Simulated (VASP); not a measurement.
## Na2Au: single point with PBEsol

The system is Na2Au.

```xyz
6
Lattice="-3.6635 3.6635 2.7557 3.6635 -3.6635 2.7557 3.6635 3.6635 -2.7557" Properties=species:S:1:pos:R:3 pbc="T T T"
Na    1.2586    4.9221    0.0000
Na    2.4049    1.2586    0.0000
Na    2.4049   -1.2586    2.7557
Na    1.2586    2.4049    2.7557
Au    0.0000    0.0000    1.3779
Au    0.0000    0.0000    4.1336
```

| Property | Result |
| --- | --- |
| Program | VASP 6.6.1 |
| Task | single point |
| Functional | PBEsol |
| Potentials or basis | VASP PAW PBE potentials, release 64 (Na_pv, Au) |
| Cutoff | 520 eV |
| k mesh | 6 × 6 × 6 |
| Occupations | fermi-dirac, width 0.15 eV |
| Spin | no spin polarisation |

| Item | Value |
| --- | --- |
| Pressure | 0.0 GPa |
| Band gap on the k mesh | zero (bands 25 and 26 overlap by 2.13 eV) |

Levels at points of the mesh, in eV from the Fermi level:
```csv
k point,band 21,band 22,band 23,band 24,band 25,band 26,band 27,band 28,band 29,band 30
"(0.00, 0.00, 0.00)",-3.17,-2.77,-2.77,0.72,0.78,0.78,1.43,2.30,2.88,2.88
"(0.50, 0.00, 0.00)",-3.92,-3.92,-3.84,-3.84,0.20,0.20,1.14,1.14,3.67,3.67
"(0.50, 0.50, 0.00)",-3.28,-2.77,-2.77,-2.44,0.93,1.47,1.82,1.92,2.75,3.44
"(0.50, 0.50, 0.50)",-3.45,-2.77,-2.77,-1.34,-1.34,-0.03,0.29,1.21,4.93,4.93
```

Run time: 88 s on 1 thread of Intel(R) Xeon(R) 6975P-C (Granite Rapids), on a shared host, peak memory 0.38 GiB.

Caveat: the PAW data sets were made with another functional, which shifts forces and pressure a little; spin-orbit coupling is left out, which moves the levels of the heavy elements.
